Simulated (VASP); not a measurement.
CuAs2:

```
As Cu
1.0
    -2.13338    2.13338    3.03308
     2.13338   -2.13338    3.03308
     2.13338    2.13338   -3.03308
As Cu
2 1
Direct
  0.25000 0.75000 0.50000
  0.75000 0.25000 0.50000
  0.00000 0.00000 0.00000
```

The cell comes from a database or a generator and needn't be the stable form of this composition.

- Program: VASP 6.6.1
- Task: relaxation of cell and atoms
- Functional: r2SCAN
- Potentials or basis: VASP PAW PBE potentials, release 64 (As, Cu)
- Cutoff: 600 eV
- k mesh: 9 × 9 × 9
- Occupations: gaussian, width 0.05 eV
- Spin: no spin polarisation

At the start: pressure -1.7 GPa; volume 18.41 Å³/atom.

Task: How do energy, volume and symmetry change on relaxing?

Result: Over 12 steps the energy falls by 5.6 meV/atom and the volume is 18.00 Å³/atom (-2.2 %); space group I4/mmm (No. 139, to 0.05 Å).

The path:
```tsv
step	energy change (eV)	largest force (eV/Å)	pressure (GPa)	volume (Å³)
1	0.0000	0.0000	-1.66	55.22
2	-0.0050	0.0000	0.86	53.70
3	-0.0061	0.0000	0.06	54.13
4	-0.0061	0.0000	0.01	54.16
5	-0.0064	0.0000	-0.06	54.15
6	-0.0084	0.0000	-0.02	54.12
7	-0.0131	0.0000	-0.04	54.06
8	-0.0164	0.0000	0.22	53.92
9	-0.0165	0.0000	0.32	53.88
10	-0.0165	0.0000	0.34	53.89
11	-0.0167	0.0000	0.01	54.04
12	-0.0167	0.0000	0.05	54.01
```

Final structure:
```
As Cu
1.0
    -2.07806    2.07806    3.12669
     2.07806   -2.07806    3.12669
     2.07806    2.07806   -3.12669
As Cu
2 1
Direct
  0.25000 0.75000 0.50000
  0.75000 0.25000 0.50000
  0.00000 0.00000 0.00000
```

Caveat: the PAW data sets were made with another functional, which shifts forces and pressure a little.

The r2SCAN cell relaxation behind this (3 atoms in its input) took 19 min of wall time on one MPI rank of Intel Xeon Platinum 8488C (Sapphire Rapids). The command was `mpirun -np 1 vasp_std > vasp.out`. The host was shared, so the time is rough.
